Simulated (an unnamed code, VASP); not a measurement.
## Si25O48 (start site: Si_i (6-fold void)) in two plane-wave programs

Aim: how closely do two programs agree when they are given the same cell, functional and k mesh? The cell is taken from a series of runs on this material, whose earlier steps may have relaxed, scaled, displaced or heated it; both programs get it as it stands.

Calculated with the unnamed code; plane waves, with VASP 6.6.1 beside it; HSE06.

### Step 1. Starting point

The cell holds 73 atoms: 25 Si and 48 O. Cell: a = 9.896 Å, b = 9.896 Å, c = 10.882 Å, α = 90.0°, β = 90.0°, γ = 120.0°. It derives from SiO2 (SiO2 (P3_221)). Nearest the centre at fractional (0.463, 0.174, 0.405): Si25 at 0.40 Å, O36 at 1.82 Å, O50 at 1.83 Å, Si3 at 2.44 Å, O31 at 2.47 Å, O29 at 2.55 Å, Si5 at 2.65 Å, O39 at 2.70 Å. The cell carries charge +1.

As a file:

```xyz
73
Lattice="9.8965 0.0000 0.0000 -4.9482 8.5706 0.0000 0.0000 0.0000 10.8825" Properties=species:S:1:pos:R:3 pbc="T T T"
Si    8.6511    2.0479    1.7253
Si    1.2652    2.4449   10.8272
Si   -2.7690    8.3695    3.5521
Si   -1.0323    2.1370    7.3583
Si    1.3567    2.0859    5.4304
Si    2.3801    0.1374    9.0696
Si    6.0773    6.2421    1.7034
Si   -1.2822    6.6051    0.0417
Si   -0.0355    4.1528    3.6587
Si   -3.6358    6.3817    7.3357
Si   -1.2042    6.3544    5.4732
Si   -0.1100    4.4558    9.0871
Si    3.6250    1.8860    1.7328
Si    6.1027    2.2862   10.8735
Si    2.5107    8.4992    3.5877
Si    3.9658    2.0828    7.3276
Si    6.4969    2.2913    5.5091
Si    7.2811    0.1211    9.0192
Si    1.1971    6.4166    1.8795
Si    3.6077    6.6019   10.8566
Si    4.9269    4.1468    3.6306
Si    1.2562    6.4503    7.1812
Si    3.8328    6.3858    5.4023
Si    4.6619    4.4057    9.1161
Si    4.1062    1.4453    4.5302
O    -0.9865    3.0939    2.9204
O     1.0754    3.4021    4.5793
O     0.1113    1.8498    0.8877
O     1.2736    0.8034    4.4649
O     2.6170    2.7034    0.8148
O     2.9258    0.5361    2.2699
O    -0.9770    3.2182    8.5393
O     0.8758    3.8837   10.2323
O     0.4620    1.9145    6.7368
O     1.5357    1.3775    9.6503
O     2.9999    2.2199    5.9078
O     3.4750    0.7304    8.0145
O    -3.8158    7.3531    2.8623
O    -1.8370    7.4306    4.4697
O    -2.3388    6.0203    1.1155
O    -0.9548    5.0218    4.6287
O     0.1184    6.8755    0.7797
O     0.7571    5.0390    2.5824
O    -3.5259    7.6808    8.2896
O    -1.7982    7.9951   10.2873
O    -2.1979    6.0456    6.6996
O    -1.0997    5.5445    9.7288
O     0.1859    6.9288    6.0644
O     0.7441    5.0918    7.8796
O     3.9895    2.7907    3.1528
O     6.0785    3.5773    4.5967
O     5.0415    1.6346    1.0459
O     6.8429    1.0151    4.5908
O     7.4710    2.6019    0.7712
O     8.2236    0.6346    2.3615
O     3.7621    3.3645    8.2457
O     5.4510    3.6376   10.2928
O     5.4842    2.0131    6.7903
O     6.3352    1.2632    9.6556
O     7.9003    2.6894    6.1991
O     8.3162    0.7438    7.9457
O     1.3181    7.5828    2.9962
O     3.5395    7.6168    4.4328
O     2.6296    6.1801    1.1813
O     3.9275    5.0486    4.4813
O     5.1128    6.7342    0.5224
O     5.5235    4.8363    2.3247
O     1.3985    7.6141    8.2808
O     3.1596    8.0033   10.2148
O     2.6692    6.1419    6.4786
O     3.6106    5.4624    9.7112
O     5.2254    6.6799    6.1405
O     5.7542    5.1076    8.1733
```

### Step 2. The unnamed code: single point, HSE06

The unnamed code runs on its PAW soft_1 files.

With cell and atoms fixed, the geometry can't cause a difference; cores, projectors, grids and the points listed under the comparison can.

File input.yaml:

```yaml
crystal:
  checkpoint: "../qp1_M1.hrelax.run"
  host: checkpoint
total_charge: 1
basis:
  ecutwfc: 420
  xc_grid: 2
hamiltonian:
  xc: hse06
  pseudopotentials: { kind: paw, paw: { folder: soft_1 } }
kpoints:
  mp_grid: { grid: [1, 1, 1] }
magnetization:
  spin_polarized: true
  initial_magnetization: 1
  spin_locking: { lock_magnetization: hard }
scf:
  occupations: { method: fermi_dirac, width: 0.01 }
  max_iter: 100
output:
  forces: true
  charged_corrections:
    epsilon: [2.49, 2.49, 2.52]
    static_epsilon: [4.63, 4.63, 4.85]
    defect_position: [0.463281, 0.173531, 0.405135]
  eigenvalues: true
  eigenstates: { localisation: true }
  populations: true
  efg: {}
  write_density: true
  write_potential: true
  volumetric_format: npy
checkpoint:
  read: "../qp1_M1.hrelax.run"
  write: "../qp1_M1.hyb.run"
  compress: false
  write_wavefunctions: false
  write_every: 100000
```

The run is started by

```bash
dft run input.yaml --threads 8 --pin off --max-ram 18841MiB --backend cpu --events-out ev --progress --plain --runs-dir out
```

Numbers of over 12 decimals in the logs are rounded to 6 here.

The log of the run:

```text
Warning: checkpoint.read: where the exact-exchange loop starts from the saved orbitals it accepts no state on its first cycle, because this run fills its levels by another recipe than the state's run did (scf.occupations, or the total moment that magnetization.spin_locking.lock_magnetization: hard holds), or the state does not say by which it was filled: a small first step does not show that the loop stands at its own fixed point
crystal.checkpoint: the structure is that of <dir>, a `relax` run, at its step 9: its result, under hse06 at a charge of 1 e; 73 atoms read, 0 with a starting moment; crystal.structure_sha256 for this input is
exact exchange: scf.exx.singularity resolves to wigner_seitz, which cuts the screened interaction at the faces of the exchange supercell's Wigner-Seitz cell, so that each pair interacts once, at the shortest of its separations (the periodic images that this leaves out come, for a point-like exchange hole, to about 0.009 eV on a filled level). The cut falls within the interaction's reach, and what an exchange supercel [...]
Engine: dft, aarch64-unknown-linux-gnu
Pseudopotentials: kind: paw
Pseudopotential: Si, paw, valence charge 4, recommended cutoff 420 eV (normal), soft_1/Si.paw
Pseudopotential: O, paw, valence charge 6, recommended cutoff 420 eV (normal), soft_1/O.paw
Functional definition: HSE06
  parameter a = 0.25
  parameter omega = 0.11/bohr
  exchange = pbe_x - a*pbe_x_sr(omega) + a*exact_x_sr(omega)
  correlation = pbe_c
Crystal: 73 atoms, lattice volume = 923.038 Å³
Basis set: ecut = 420 eV, 18049 PW (Γ), exchange–correlation on 144×144×150 points (8 copies of the dense FFT grid, shifted against one another)
Bands: 267, of which v1, the nominal top of the filled ones, is band 194 counted from 1 (193 counted from 0)
Symmetry: 1 space group operations
Space group: P1 (ITA 1), of the structure as read, at distance tolerance 9.7e-5 Å
Magnetic group: BNS 1.1 (UNI 1), of the structure as read, at distance tolerance 9.7e-5 Å
k-points: 1
Non-local potential: Si, projectors of the file, l = 0: 2, l = 1: 2, l = 2: 1
Non-local potential: O, projectors of the file, l = 0: 2, l = 1: 2, l = 2: 1
PAW form: soft (Blöchl's): semilocal exchange-correlation on the pseudo side does not see the compensation charge
PAW frozen core: Si, regenerated for the run's functional, and the local potential with it (the file was generated under x = pbe(κ = 0.804, μ = 0.219515), c = pbe(β = 0.066725))
PAW frozen core: O, regenerated for the run's functional, and the local potential with it (the file was generated under x = pbe(κ = 0.804, μ = 0.219515), c = pbe(β = 0.066725))
PAW one-centre angular grid: Si, 110 points (default); XC on 64 Gauss nodes
PAW one-centre angular grid: O, 110 points (default); XC on 96 Gauss nodes
Initial density: read from a saved state, or passed on in memory by an earlier SCF of this step, an earlier step, the calling program or the single point that the run made first
Stability of the state it starts from, as read at its close in the collinear treatment: not read, because the functional holds exact exchange (a hybrid, or Hartree-Fock), whose exchange loop this test does not read (fock_operator); its run was given moments
Starting moments: Σ|m| = 1 μB on 73 of 73 sites; this step starts from the density that it was given
Initial wavefunctions: those read from a saved state, or passed on in memory by an earlier step or the calling program
Functional: x = pbe(κ = 0.804, μ = 0.219515) + 0.25 (exact − pbe) at short range (hse, ω = 0.207870 Å⁻¹), c = pbe(β = 0.066725); HSE06 as pw.x's `hse` composes it (authors' and Libxc's form: `xc: wpbeh`)
[...]
atom  72  O  V_zz =    +9.643821   η = 0.1381   by run symmetry: allowed
            electrostatic potential = -619.379293 V   contact ρ = 2153.103120 e/Å³   contact ρ_s (e/Å³): all electrons -0.000377, valence -0.000307
  atom  73  Si V_zz =   -12.871693   η = 0.2817   by run symmetry: allowed
            electrostatic potential = -1355.965151 V   contact ρ = 12879.867315 e/Å³   contact ρ_s (e/Å³): all electrons +0.045768, valence +0.083144
--- Charged-cell corrections in eV (Makov–Payne, q = +1.000 e, ε = [2.490, 2.490, 2.520] of the electrons, [4.630, 4.630, 4.850] with the ions) ---
  F (periodic)     = -43222.171831  (uncorrected; the corrections below are reported, never added to it)
  E_corr1          = +0.838576  (monopole, q²α_M/2ε̄L, of the cell on which ε is isotropic)
  F Makov-Payne    = n/a  (the rows are of the electrons' constant alone; dft place-levels tells what screens the charge)
  no potential alignment in this run, which stands beside a crystal: run the host's input off dft write-host-input, and read the two finished runs by dft place-levels (neither reads a slab, a wire or a sheet, whose cell leaves a vacuum)
--- Band table (eV) ---
  k-point 0 ↑: bands = [... 190 lower, 1.3175, 1.3551, 2.3654, 5.2549, 8.8810, 9.1307, 9.3149, 11.0493, ... 69 higher]
  k-point 0 ↓: bands = [... 190 lower, 1.3277, 1.3570, 2.8878, 7.6245, 9.0038, 9.2092, 9.6405, 11.0615, ... 69 higher]
--- Löwdin populations: 73 sites ---
  site symbol       q [e]    m [muB]
     0     Si      2.1953    -0.0000
     1     Si      2.1982    -0.0000
     2     Si      2.2763     0.0283
     3      O      6.7867     0.0000
     4      O      6.7786     0.0000
     5      O      6.7838     0.0000
     6      O      6.7627     0.0390
     7      O      6.7673     0.0008
     8      O      6.7633     0.0470
     9     Si      2.1972     0.0007
    10     Si      2.2101     0.0016
    11     Si      2.1952     0.0001
    12      O      6.7847    -0.0000
    13      O      6.7796     0.0000
    14      O      6.7707     0.0004
    15      O      6.7842    -0.0000
    16      O      6.7128     0.0056
    17      O      6.7755    -0.0001
    18     Si      2.1972     0.0007
    19     Si      2.1958     0.0000
    20     Si      2.1948     0.0000
    21      O      6.7760    -0.0000
    22      O      6.7848     0.0262
    23      O      6.7831     0.0001
[...]
65     Si      2.1982    -0.0000
    66      O      6.7850     0.0000
    67      O      6.7833     0.0000
    68      O      6.7860    -0.0000
    69      O      6.7796     0.0000
    70      O      6.7867     0.0000
    71      O      6.7838     0.0000
    72     Si      3.4033     0.6622
  spilling = 0.013829 (of n_electrons = 387.000000)
```

Wall time 1.8 min (8 threads of Arm Neoverse V2, shared host); peak memory 2.5 GiB.

### Step 3. VASP: single point, HSE06

The same cell, functional, mesh and smearing now go to VASP, with its own data sets.

Lines of VASP's logs that name or quote its potential files are left out.

The run reads the wave functions of an earlier VASP run, which isn't shown here.

File INCAR:

```
SYSTEM = Si25O48
PREC = Accurate
ENCUT = 520
EDIFF = 1E-06
NELM = 100
ISMEAR = -1
SIGMA = 0.01
LREAL = Auto
ALGO = Normal
LHFCALC = .TRUE.
AEXX = 0.25
GGA = PE
HFSCREEN = 0.208
LASPH = .TRUE.
NELECT = 387
NBANDS = 244
ISPIN = 2
MAGMOM = 0 0 0 0 0 0 0 -0 0 0 0 -0 0 0 0 0 0 -0 -0 -0 0 -0 0 0 0.16 0 -0 0 0.04 0 0.04 0 0 0 -0 0.01 -0 -0 0.02 0 0 0 -0 0 0 0 0 -0 -0 0.01 0.04 -0 0.02 0 0 0 -0 0.04 0 -0 0 -0 0 -0 -0 0 0 0 0 -0 0 0 0
PRECFOCK = Fast
LORBIT = 11
LWAVE = .FALSE.
LCHARG = .FALSE.
ISIF = 2
NUPDOWN = 1
```

File POSCAR:

```
Si25O48
1.0
    9.8964740142      0.0000000000      0.0000000000
   -4.9482370071      8.5705979042      0.0000000000
    0.0000000000      0.0000000000     10.8824821690
Si O
25 48
Direct
    0.9936343081      0.2389489938      0.1585367238
    0.2704712333      0.2852646513      0.9949183789
    0.2084735411      0.9765371629      0.3264080196
    0.0203543152      0.2493380468      0.6761585414
    0.2587791134      0.2433789786      0.4990008207
    0.2485204263      0.0160325044      0.8334089847
    0.9782405982      0.7283145581      0.1565238715
    0.2557739529      0.7706651681      0.0038321745
    0.2386787238      0.4845404659      0.3361966636
    0.0049166443      0.7446018438      0.6740801711
    0.2490281622      0.7414133185      0.5029404931
    0.2488376423      0.5198976466      0.8350230032
    0.4763152424      0.2200513778      0.1592325737
    0.7500292005      0.2667529445      0.9991744875
    0.7495261425      0.9916639653      0.3296800930
    0.5222376726      0.2430210130      0.6733376111
    0.7901550882      0.2673390910      0.5062380878
    0.7427867538      0.0141257614      0.8287782489
    0.4952929956      0.7486712523      0.1727118772
    0.7496938299      0.7702971900      0.9976171567
    0.7397626038      0.4838352437      0.3336207662
    0.5032411568      0.7526127930      0.6598907600
    0.7598311624      0.7450833690      0.4964206810
    0.7280918133      0.5140536959      0.8376835978
    0.4992300433      0.1686315542      0.4162795678
    0.0808122279      0.3609854077      0.2683564749
    0.3071373488      0.3969538375      0.4207990837
    0.1191578826      0.2158327648      0.0815693647
    0.1755589278      0.0937377316      0.4102820633
    0.4221531551      0.3154328961      0.0748723623
    0.3269145525      0.0625536855      0.2085845695
    0.0890224790      0.3754935920      0.7846810769
    0.3150648536      0.4531471130      0.9402542258
    0.1583716492      0.2233764928      0.6190503160
    0.2355408095      0.1607216018      0.8867783792
    0.4326388978      0.2590114897      0.5428728918
    0.3937449950      0.0852242549      0.7364581947
    0.0434012502      0.8579485736      0.2630217571
    0.2478732751      0.8669909600      0.4107198547
    0.1148884251      0.7024338374      0.1025040764
    0.1964813910      0.5859293776      0.4253339332
    0.4130730793      0.8022147284      0.0716492013
    0.3704653490      0.5879359178      0.2373000342
    0.0918136752      0.8961766826      0.7617415140
    0.2847240265      0.9328577245      0.9453121290
    0.1306065074      0.7053850670      0.6156333051
    0.2123435899      0.6469208788      0.8939851421
    0.4230041773      0.8084400188      0.5572597512
    0.3722385424      0.5940963156      0.7240626304
    0.5659258309      0.3256120206      0.2897147672
    0.8229033449      0.4173969182      0.4223957987
    0.6047863638      0.1907210171      0.0961107354
    0.7506708472      0.1184454938      0.4218532469
    0.9067133380      0.3035866325      0.0708630739
    0.8679846350      0.0740383697      0.2170039976
    0.5764275333      0.3925639886      0.7577058694
    0.7630152296      0.4244229866      0.9458096252
    0.6716017016      0.2348807664      0.6239622359
    0.7138421553      0.1473898618      0.8872623730
    0.9551875639      0.3137907239      0.5696417832
    0.8837111320      0.0867804254      0.7301360174
    0.5755628770      0.8847512666      0.2753262501
    0.8020091376      0.8887084376      0.4073300503
    0.6262529678      0.7210794584      0.1085525568
    0.6913885911      0.5890616474      0.4117918684
    0.9094982044      0.7857336148      0.0480051110
    0.8402664457      0.5642865458      0.2136229802
    0.5855072456      0.8883982100      0.7609308295
    0.7861763555      0.9338127912      0.9386501562
    0.6280232546      0.7166256024      0.5953198458
    0.6835073743      0.6373367949      0.8923726298
    0.9176992013      0.7793937986      0.5642552979
    0.8794178465      0.5959485758      0.7510468379
```

File KPOINTS:

```
Automatic mesh
0
Gamma
1 1 1
0 0 0
```

The projector-augmented-wave data sets are Si and O (PBE family, release 64).

The run is started by

```bash
export OMP_NUM_THREADS=3
mpirun -np 1 vasp_gam
```

The log of the run:

```text
[banner, memory and clock lines left out]
running    1 mpi-ranks, on    1 nodes
[...]
Offloading initialized ...    1 GPUs detected
[...]
LDA part: xc-table for (Slater+PW92), standard interpolation
 found WAVECAR, reading the header
 POSCAR, INCAR and KPOINTS ok, starting setup
[...]
reading WAVECAR
 the WAVECAR file was read successfully
 initial charge from wavefunction
 entering main loop
       N       E                     dE             d eps       ncg     rms          rms(c)
DAV:   1    -0.704375877567E+03   -0.70438E+03   -0.11665E+01  1104   0.870E+00    0.159E+01
DAV:   2    -0.704467816759E+03   -0.91939E-01   -0.46869E-01  1144   0.143E+00    0.115E+01
DAV:   3    -0.704430366847E+03    0.37450E-01   -0.42255E-02  1152   0.426E-01    0.692E+00
DAV:   4    -0.704422224887E+03    0.81420E-02   -0.14800E-02  1152   0.238E-01    0.396E+00
[...]
DAV:   9    -0.704418641988E+03    0.20192E-04   -0.17898E-05  1160   0.135E-02    0.236E-01
DAV:  10    -0.704418637915E+03    0.40739E-05   -0.65131E-06  1160   0.888E-03    0.133E-01
DAV:  11    -0.704418637760E+03    0.15462E-06   -0.19695E-06   776   0.571E-03
   1 F= -.70441864E+03 E0= -.70441864E+03  d E =-.791964E-11  mag=     1.0000
```

OUTCAR, selected parts (step 3):

```text
  Total       -2.5865352      0.3435597      1.1159464     -2.5937005      1.8055343      3.1346164
  in kB       -4.4896182      0.5963390      1.9370211     -4.5020553      3.1339839      5.4409585
  external PRESSURE =      -0.6520860 kB  Pullay stress =       0.0000000 kB

 POSITION                                       TOTAL-FORCE (eV/Angst)
 -----------------------------------------------------------------------------------
      8.65110      2.04794      1.72527        -0.000318     -0.008153      0.000388
      1.26515      2.44489     10.82718         0.015729      0.001156     -0.007117
     -2.76898      8.36951      3.55213         0.009714     -0.018430     -0.004597
     -1.03235      2.13698      7.35828         0.029721     -0.009540     -0.009667
      1.35670      2.08590      5.43037         0.048031      0.008793      0.018218
      2.38014      0.13741      9.06956        -0.011836      0.009825     -0.009608
      6.07726      6.24209      1.70337        -0.007854     -0.030975      0.008198
[...]
-2.33882      6.02028      1.11550        -0.000507      0.021192     -0.016893
     -0.95484      5.02177      4.62869         0.027906      0.011733      0.005214
      0.11842      6.87546      0.77972        -0.003723     -0.024619      0.004006
      0.75705      5.03896      2.58241        -0.013904      0.017381      0.009640
     -3.52586      7.68077      8.28964         0.018047     -0.016074     -0.004351
     -1.79824      7.99515     10.28734        -0.003141     -0.026516     -0.004927
[...]
-----------------------------------------------------------------------------------
    total drift:                               -0.000513     -0.003685      0.001283

  FREE ENERGIE OF THE ION-ELECTRON SYSTEM (eV)
  ---------------------------------------------------
  free  energy   TOTEN  =      -704.4186377600 eV

  energy  without entropy=     -704.4186377599  energy(sigma->0) =     -704.41863776

 magnetization (x)
# of ion       s       p       d       tot
------------------------------------------
    1       -0.000   0.000   0.000  -0.000
    2        0.000   0.000   0.000   0.000
    3       -0.001   0.003   0.000   0.002
    4        0.000   0.000   0.000   0.000
    5        0.001   0.001   0.000   0.001
    6       -0.000   0.000   0.000   0.000
    7        0.000   0.000   0.000   0.000
    8        0.000  -0.000   0.000  -0.000
    9        0.000   0.000   0.000   0.000
   10       -0.000   0.000   0.000  -0.000
   11        0.000   0.001   0.000   0.001
   12       -0.000   0.000   0.000  -0.000
   13        0.000   0.001   0.000   0.001
[...]
--------------------------------------------------
tot          0.031   0.495   0.000   0.526

[... 3 further parts left out ...]
[key lines of the parts left out:]
E-fermi :   1.7866
```

The run ends at a pressure of -0.07 GPa, with forces up to 0.054 eV/Å.

### Step 4. Comparison

Known differences besides the potentials themselves: exact exchange at q = 0 is treated differently, which shows on coarse meshes; VASP keeps PBE cores, the unnamed code makes them for the functional; the cutoff is 420 eV in the unnamed code and 520 eV in VASP (PREC = Accurate, projectors in real space); VASP takes a coarser grid for exact exchange (PRECFOCK = Fast); site moments are counted in spheres of each program's own size. Total energies have different zeros and are not compared.

Both answers:

```
                             quantity  unnamed  VASP  difference
total moment, fixed by the input (μB)    1.00  1.00        0.00
                  moment on Si25 (μB)    0.16  0.28       -0.13
```

The largest component of a force difference here is 47 meV/Å. The cell carries a charge of +1 e against a uniform background, so its pressure also hangs on how the neutralising background is counted, and in a defect's cell a gap may be the spacing between its levels. The total moments and the pattern agree; the site moments differ because the programs count them in spheres of different size.

### Step 5. Results

```json
{
  "r.m.s. force difference (single point, HSE06)": "16 meV/Å"
}
```

**Reading.** The r.m.s. force difference is 16 meV/Å (single point, HSE06), beyond the 12 meV/Å picked in this series as the mark of a large difference. What causes the difference of the single point, HSE06 pair stays open here. How closely two codes agree says nothing of how well the functional describes the real material.

[Lines on the potential files, build, host, timing and source positions are cut from VASP's logs without a mark.]

[Logs are printed without paths, hosts, clocks, repeated set-up lines and the standing remarks that a program may print on its own settings, such as how far it seeks lower states.]

[Hosts, paths, dates, database ids (printed as entryN), source tags and the programs' standing remarks are cut or masked in the printed files.]

[VASP runs that did not converge can be left out without a line of their own.]
